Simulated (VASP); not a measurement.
# NbRu (Pm-3m) in VASP: a series of runs

The runs below take NbRu through single point, with r2SCAN+D4.

Program: VASP 6.6.1. These are calculated values, not measurements. Logs are shortened: lines on timing, memory, paths and dates and some standing lists are left out, and cuts for length are marked.

## Step 1: The structure

The structure is cubic, space group Pm-3m (No. 221). Conventional cell: a = 3.051 Å, b = 3.051 Å, c = 3.051 Å, α = 90.00°, β = 90.00°, γ = 90.00°. Nb (site symmetry m-3m) is surrounded by 8 Ru at 2.64 Å. Around Ru (site symmetry m-3m) lie 8 Nb at 2.64 Å.

## Step 2: Single point, r2SCAN+D4

POSCAR reads:

```
NbRu
1.0
    3.0511761650      0.0000000000      0.0000000000
    0.0000000000      3.0511761650      0.0000000000
    0.0000000000      0.0000000000      3.0511761650
Nb Ru
1 1
Direct
    0.0000000000      0.0000000000      0.0000000000
    0.5000000000      0.5000000000      0.5000000000
```

INCAR.step1 reads:

```
PREC = Accurate
ENCUT = 520
ISMEAR = 1
SIGMA = 0.2
LREAL = False
LASPH = True
NELM = 80
NBANDS = 20
GGA = PE
ALGO = Normal
EDIFF = 1E-4
LWAVE = True
LCHARG = False
```

INCAR.step2 reads:

```
PREC = Accurate
ENCUT = 520
EDIFF = 1E-6
ISMEAR = 1
SIGMA = 0.2
LREAL = False
LASPH = True
NELM = 80
ALGO = Normal
ISIF = 2
LWAVE = False
LCHARG = False
METAGGA = R2SCAN
LMIXTAU = True
IVDW = 13
VDW_S6 = 1.0
VDW_S8 = 0.6018749
VDW_A1 = 0.51559235
VDW_A2 = 5.77342911
NBANDS = 20
ISTART = 1
```

KPOINTS reads:

```
Automatic mesh
0
Gamma
  7 7 7
```

Potentials or basis: VASP PAW PBE potentials, release 64 (Nb_sv, Ru_pv).

Command:

```console
cat potpaw_PBE.64/Nb_sv/POTCAR potpaw_PBE.64/Ru_pv/POTCAR > POTCAR
cp INCAR.step1 INCAR
mpirun -np 1 vasp_std > vasp.out
cp INCAR.step2 INCAR
mpirun -np 1 vasp_std > vasp.out
```

OUTCAR:

```text
PREC = Accurate
   ENCUT = 520
   EDIFF = 1E-6
   ISMEAR = 1
   LREAL = False
   LASPH = True
   NELM = 80
   ISIF = 2
   METAGGA = R2SCAN
   IVDW = 13
   ISTART = 1

 ion  position               nearest neighbor table
   1  0.000  0.000  0.000-   2 2.64   2 2.64   2 2.64   2 2.64   2 2.64   2 2.64   2 2.64   2 2.64

   2  0.500  0.500  0.500-   1 2.64   1 2.64   1 2.64   1 2.64   1 2.64   1 2.64   1 2.64   1 2.64

  LATTYP: Found a simple cubic cell.
 ALAT       =     3.0511761650

  Lattice vectors:

 A1 = (   3.0511761650,   0.0000000000,   0.0000000000)
 A2 = (   0.0000000000,   3.0511761650,   0.0000000000)
 A3 = (   0.0000000000,   0.0000000000,   3.0511761650)

Analysis of symmetry for initial positions (statically):
=====================================================================
 Subroutine PRICEL returns:
 Original cell was already a primitive cell.

 Routine SETGRP: Setting up the symmetry group for a
 simple cubic supercell.

 Subroutine GETGRP returns: Found 48 space group operations
 (whereof 48 operations were pure point group operations)
 out of a pool of 48 trial point group operations.

The static configuration has the point symmetry O_h .

Analysis of symmetry for dynamics (positions and initial velocities):
=====================================================================
 Subroutine PRICEL returns:
 Original cell was already a primitive cell.

 Routine SETGRP: Setting up the symmetry group for a
 simple cubic supercell.

 Subroutine GETGRP returns: Found 48 space group operations
 (whereof 48 operations were pure point group operations)
 out of a pool of 48 trial point group operations.

The dynamic configuration has the point symmetry O_h .

 Subroutine INISYM returns: Found 48 space group operations
 (whereof 48 operations are pure point group operations),
 and found     1 'primitive' translations

----------------------------------------------------------------------------------------

                                     Primitive cell

  volume of cell :      28.4055

  direct lattice vectors                    reciprocal lattice vectors
     3.051176165  0.000000000  0.000000000     0.327742466  0.000000000  0.000000000
     0.000000000  3.051176165  0.000000000     0.000000000  0.327742466  0.000000000
     0.000000000  0.000000000  3.051176165     0.000000000  0.000000000  0.327742466

  length of vectors
     3.051176165  3.051176165  3.051176165     0.327742466  0.327742466  0.327742466

  position of ions in fractional coordinates (direct lattice)
[... 74 lines left out ...]
   EDIFF  = 0.1E-05   stopping-criterion for ELM
   LREAL  =      F    real-space projection
   EDIFFG = 0.1E-04   stopping-criterion for IOM
   NSW    =      0    number of steps for IOM
   IBRION =     -1    ionic relax: 0-MD 1-quasi-New 2-CG
   NFREE  =      0    steps in history (QN), initial steepest desc. (CG)
   ISIF   =      2    stress and relaxation
   ISYM   =      2    0-nonsym 1-usesym 2-fastsym
   POTIM  = 0.5000    time-step for ionic-motion
   TEBEG  =    0.0;   TEEND  =   0.0 temperature during run
   PSTRESS=    0.0 pullay stress
   NELECT =      27.0000    total number of electrons
   NUPDOWN=      -1.0000    fix difference up-down
   EMIN   =  10.00;   EMAX   =-10.00  energy-range for DOS
   EFERMI =   0.00;   METHOD = LEGACY
   ISMEAR =     1;   SIGMA  =   0.20  broadening in eV -4-tet -1-fermi 0-gaus
   EFERMI_NEDOS =   21; number of points for ismear=-14 and -15
   IALGO  =     38    algorithm
   IMIX   =      4    mixing-type and parameters
     AMIX     =   0.40;   BMIX     =  1.00
     AMIX_MAG =   1.60;   BMIX_MAG =  1.00
  volume/ion in A,a.u.               =      14.20        95.84
  Fermi-wavevector in a.u.,A,eV,Ry     =   1.609640  3.041779 35.251899  2.590941
  Thomas-Fermi vector in A             =   2.705318
   LORBIT       =      0    0 simple, 1 ext, 2 COOP (PROOUT), +10 PAW based schemes
   METAGGA = R2SCAN    functional components
   LHFCALC =     F    Hartree Fock is set to
   AEXX    =    0.0000 exact exchange contribution
   IVDW    =    13    specifies the selected vdW correction
   LEPSILON=     F    determine dielectric tensor
   LRPA    =     F    only Hartree local field effects (RPA)
 non-spin polarized calculation
 Methfessel and Paxton  Order N= 1 SIGMA  =   0.20
  energy-cutoff  :      520.00
  volume of cell :       28.41
 maximum number of plane-waves:       780
 NGX is ok and might be reduce to    24
   NGX = 11   NGY = 11   NGZ = 11

 number of electron      27.0000003 magnetization

 Free energy of the ion-electron system (eV)
  ---------------------------------------------------
  ext. energy  EPLUGINS =         0.00000000
  ---------------------------------------------------
  free energy    TOTEN  =       -50.44058865 eV

  energy without entropy =      -50.44566352  energy(sigma->0) =      -50.44228028

 E-fermi :  14.5229     XC(G=0): -15.0938

 val. band max:       14.5169628994   @ k =   0.2857   0.1429   0.1429
 cond. band min:      14.5482731606   @ k =   0.4286   0.4286   0.4286
 fundamental gap:      0.0313102613
 Fermi energy:        14.5229252124

 k-point     1 :       0.0000    0.0000    0.0000
  band No.  band energies     occupation
      1     -42.8311      2.00000
      2     -30.2962      2.00000
      3     -30.2962      2.00000
      4     -30.2962      2.00000
      5     -17.9267      2.00000
      6     -17.9267      2.00000
[... 449 lines left out ...]
     19      23.6756      0.00000
     20      24.1546      0.00000

------------------------ aborting loop because EDIFF is reached ----------------------------------------

  DFT-D4 for vdW energy calculation

  Edisp (eV):   -0.30201

  FORCE on cell =-STRESS in cart. coord.  units (eV):
  Direction    XX          YY          ZZ          XY          YZ          ZX
  --------------------------------------------------------------------------------------
  -------------------------------------------------------------------------------------
  Total       5.46299     5.46299     5.46299     0.00000     0.00000    -0.00000
  in kB     308.13388   308.13388   308.13388     0.00000     0.00000    -0.00000
  external pressure =      308.13 kB  Pullay stress =        0.00 kB

 VOLUME and BASIS-vectors are now :
 -----------------------------------------------------------------------------
  energy-cutoff  :      520.00
  volume of cell :       28.41
      direct lattice vectors                 reciprocal lattice vectors
     3.051176165  0.000000000  0.000000000     0.327742466  0.000000000  0.000000000
     0.000000000  3.051176165  0.000000000     0.000000000  0.327742466  0.000000000
     0.000000000  0.000000000  3.051176165     0.000000000  0.000000000  0.327742466

 POSITION                                       TOTAL-FORCE (eV/Angst)
 -----------------------------------------------------------------------------------
      0.00000      0.00000      0.00000         0.000000      0.000000      0.000000
      1.52559      1.52559      1.52559         0.000000      0.000000      0.000000
 -----------------------------------------------------------------------------------
    total drift:                                0.000000      0.000000     -0.000000

  FREE ENERGIE OF THE ION-ELECTRON SYSTEM (eV)
  ---------------------------------------------------
  free  energy   TOTEN  =       -50.7425995177 eV

  energy  without entropy=      -50.7476743857  energy(sigma->0) =      -50.74429114
```

OUTCAR.step1:

```text
PREC = Accurate
   ENCUT = 520
   ISMEAR = 1
   LREAL = False
   LASPH = True
[... 677 lines left out ...]
      0.00000      0.00000      0.00000         0.000000      0.000000      0.000000
      1.52559      1.52559      1.52559         0.000000      0.000000      0.000000
 -----------------------------------------------------------------------------------
    total drift:                                0.000000      0.000000     -0.000000

  FREE ENERGIE OF THE ION-ELECTRON SYSTEM (eV)
  ---------------------------------------------------
  free  energy   TOTEN  =       -19.4823405459 eV

  energy  without entropy=      -19.4861444489  energy(sigma->0) =      -19.48360851
```

Run time: 27 s. Hardware: 1 thread of Intel Xeon Platinum 8259CL at 2.50GHz (Skylake/Cascade Lake), shared host; peak memory 0.15 GiB.

Results:

| Quantity | Value |
| --- | --- |
| Free energy | -50.7426 eV |
| Pressure | 30.8 GPa |
| Band gap on the k mesh | none (metal or under the smearing width) |
| Dispersion energy per atom | -0.151 eV |

Caveat: the pressure on the cell as given is tens of GPa; the PAW data sets were made with another functional, which shifts forces and pressure a little; pairwise dispersion overbinds metals, which lowers pressure and volume.

## Step 3: Single point, r2SCAN+D4

This run uses another cell than the first one, of 14.85 Å³/atom, 1.045 times its volume.

POSCAR reads:

```
NbRu
1.0
    3.0967228227      0.0000000000      0.0000000000
    0.0000000000      3.0967228227      0.0000000000
    0.0000000000      0.0000000000      3.0967228227
Nb Ru
1 1
Direct
    0.0000000000      0.0000000000      0.0000000000
    0.5000000000      0.5000000000      0.5000000000
```

INCAR.step1 reads:

```
SYSTEM = NbRu
PREC = Accurate
ENCUT = 520
ISMEAR = 1
SIGMA = 0.2
LREAL = .FALSE.
LASPH = .TRUE.
NELM = 60
NBANDS = 20
GGA = PE
ALGO = Normal
EDIFF = 1E-4
LWAVE = .TRUE.
LCHARG = .FALSE.
```

INCAR.step2 reads:

```
SYSTEM = NbRu
PREC = Accurate
ENCUT = 520
EDIFF = 1E-6
ISMEAR = 1
SIGMA = 0.2
LREAL = .FALSE.
LASPH = .TRUE.
NELM = 60
ALGO = Normal
ISIF = 2
LWAVE = .FALSE.
LCHARG = .TRUE.
METAGGA = R2SCAN
LMIXTAU = .TRUE.
IVDW = 13
VDW_S6 = 1.0
VDW_S8 = 0.6018749
VDW_A1 = 0.51559235
VDW_A2 = 5.77342911
LELF = .TRUE.
LVHAR = .TRUE.
NBANDS = 20
ISTART = 1
```

KPOINTS reads:

```
Automatic mesh
0
G
  7 7 7
  0 0 0
```

Potentials or basis: VASP PAW PBE potentials, release 64 (Nb_sv, Ru_pv).

Command:

```console
cat potpaw_PBE.64/Nb_sv/POTCAR potpaw_PBE.64/Ru_pv/POTCAR > POTCAR
cp INCAR.step1 INCAR
mpirun -np 1 vasp_std > vasp.out
cp INCAR.step2 INCAR
mpirun -np 1 vasp_std > vasp.out
```

OUTCAR:

```text
SYSTEM = NbRu
   PREC = Accurate
   ENCUT = 520
   EDIFF = 1E-6
   ISMEAR = 1
   LREAL = .FALSE.
   LASPH = .TRUE.
   NELM = 60
   ISIF = 2
   METAGGA = R2SCAN
   IVDW = 13
   ISTART = 1

 ion  position               nearest neighbor table
   1  0.000  0.000  0.000-   2 2.68   2 2.68   2 2.68   2 2.68   2 2.68   2 2.68   2 2.68   2 2.68

   2  0.500  0.500  0.500-   1 2.68   1 2.68   1 2.68   1 2.68   1 2.68   1 2.68   1 2.68   1 2.68

  LATTYP: Found a simple cubic cell.
 ALAT       =     3.0967228227

  Lattice vectors:

 A1 = (   3.0967228227,   0.0000000000,   0.0000000000)
 A2 = (   0.0000000000,   3.0967228227,   0.0000000000)
 A3 = (   0.0000000000,   0.0000000000,   3.0967228227)

Analysis of symmetry for initial positions (statically):
=====================================================================
 Subroutine PRICEL returns:
 Original cell was already a primitive cell.

 Routine SETGRP: Setting up the symmetry group for a
 simple cubic supercell.

 Subroutine GETGRP returns: Found 48 space group operations
 (whereof 48 operations were pure point group operations)
 out of a pool of 48 trial point group operations.

The static configuration has the point symmetry O_h .

Analysis of symmetry for dynamics (positions and initial velocities):
=====================================================================
 Subroutine PRICEL returns:
 Original cell was already a primitive cell.

 Routine SETGRP: Setting up the symmetry group for a
 simple cubic supercell.

 Subroutine GETGRP returns: Found 48 space group operations
 (whereof 48 operations were pure point group operations)
 out of a pool of 48 trial point group operations.

The dynamic configuration has the point symmetry O_h .

 Subroutine INISYM returns: Found 48 space group operations
 (whereof 48 operations are pure point group operations),
 and found     1 'primitive' translations
[... 105 lines left out ...]
   ISMEAR =     1;   SIGMA  =   0.20  broadening in eV -4-tet -1-fermi 0-gaus
   EFERMI_NEDOS =   21; number of points for ismear=-14 and -15
   IALGO  =     38    algorithm
   IMIX   =      4    mixing-type and parameters
     AMIX     =   0.40;   BMIX     =  1.00
     AMIX_MAG =   1.60;   BMIX_MAG =  1.00
  volume/ion in A,a.u.               =      14.85       100.20
  Fermi-wavevector in a.u.,A,eV,Ry     =   1.585966  2.997040 34.222554  2.515287
  Thomas-Fermi vector in A             =   2.685349
   LORBIT       =      0    0 simple, 1 ext, 2 COOP (PROOUT), +10 PAW based schemes
   METAGGA = R2SCAN    functional components
   LHFCALC =     F    Hartree Fock is set to
   AEXX    =    0.0000 exact exchange contribution
   IVDW    =    13    specifies the selected vdW correction
   LEPSILON=     F    determine dielectric tensor
   LRPA    =     F    only Hartree local field effects (RPA)
 non-spin polarized calculation
 Methfessel and Paxton  Order N= 1 SIGMA  =   0.20
  energy-cutoff  :      520.00
  volume of cell :       29.70
 maximum number of plane-waves:       812
 NGX is ok and might be reduce to    24
   NGX = 11   NGY = 11   NGZ = 11

 number of electron      27.0000004 magnetization

 Free energy of the ion-electron system (eV)
  ---------------------------------------------------
  ext. energy  EPLUGINS =         0.00000000
  ---------------------------------------------------
  free energy    TOTEN  =       -50.63656489 eV

  energy without entropy =      -50.63995556  energy(sigma->0) =      -50.63769512

 E-fermi :  13.7503     XC(G=0): -14.8031

 val. band max:       13.7451802979   @ k =   0.4286   0.4286   0.4286
 cond. band min:      13.7722087980   @ k =   0.2857   0.1429   0.1429
 fundamental gap:      0.0270285001
 Fermi energy:        13.7503325846

 k-point     1 :       0.0000    0.0000    0.0000
  band No.  band energies     occupation
      1     -43.6657      2.00000
      2     -30.9821      2.00000
      3     -30.9821      2.00000
      4     -30.9821      2.00000
      5     -18.7781      2.00000
      6     -18.7781      2.00000
[... 449 lines left out ...]
     19      22.4807      0.00000
     20      22.8917      0.00000

------------------------ aborting loop because EDIFF is reached ----------------------------------------

  DFT-D4 for vdW energy calculation

  Edisp (eV):   -0.29054

  FORCE on cell =-STRESS in cart. coord.  units (eV):
  Direction    XX          YY          ZZ          XY          YZ          ZX
  --------------------------------------------------------------------------------------
  -------------------------------------------------------------------------------------
  Total       2.84782     2.84782     2.84782     0.00000     0.00000     0.00000
  in kB     153.64426   153.64426   153.64426     0.00000     0.00000     0.00000
  external pressure =      153.64 kB  Pullay stress =        0.00 kB

 VOLUME and BASIS-vectors are now :
 -----------------------------------------------------------------------------
  energy-cutoff  :      520.00
  volume of cell :       29.70
      direct lattice vectors                 reciprocal lattice vectors
     3.096722823  0.000000000  0.000000000     0.322922023  0.000000000  0.000000000
     0.000000000  3.096722823  0.000000000     0.000000000  0.322922023  0.000000000
     0.000000000  0.000000000  3.096722823     0.000000000  0.000000000  0.322922023

 POSITION                                       TOTAL-FORCE (eV/Angst)
 -----------------------------------------------------------------------------------
      0.00000      0.00000      0.00000         0.000000      0.000000      0.000000
      1.54836      1.54836      1.54836         0.000000      0.000000      0.000000
 -----------------------------------------------------------------------------------
    total drift:                                0.000000      0.000000     -0.000000

  FREE ENERGIE OF THE ION-ELECTRON SYSTEM (eV)
  ---------------------------------------------------
  free  energy   TOTEN  =       -50.9271094304 eV

  energy  without entropy=      -50.9305000940  energy(sigma->0) =      -50.92823965
```

Run time: 31 s. Hardware: 1 thread of Intel Xeon Platinum 8259CL at 2.50GHz (Skylake/Cascade Lake), shared host; peak memory 0.15 GiB.

Results:

- Free energy: -50.9271 eV
- Pressure: 15.4 GPa
- Band gap on the k mesh: none (metal or under the smearing width)
- Dispersion energy per atom: -0.145 eV

Levels at points of the mesh, in eV from the Fermi level:
```csv
k point,band 9,band 10,band 11,band 12,band 13,band 14,band 15,band 16,band 17,band 18
"(0.00, 0.00, 0.00)",-6.66,-6.66,-2.73,-2.73,-2.73,0.97,0.97,3.89,3.89,3.89
```

Caveat: so large a pressure means that the cell lies far from this level's equilibrium, or that cutoff or potentials fall short; the potentials were made for another functional, which shifts forces and pressure; pairwise dispersion overbinds metals, which lowers pressure and volume.
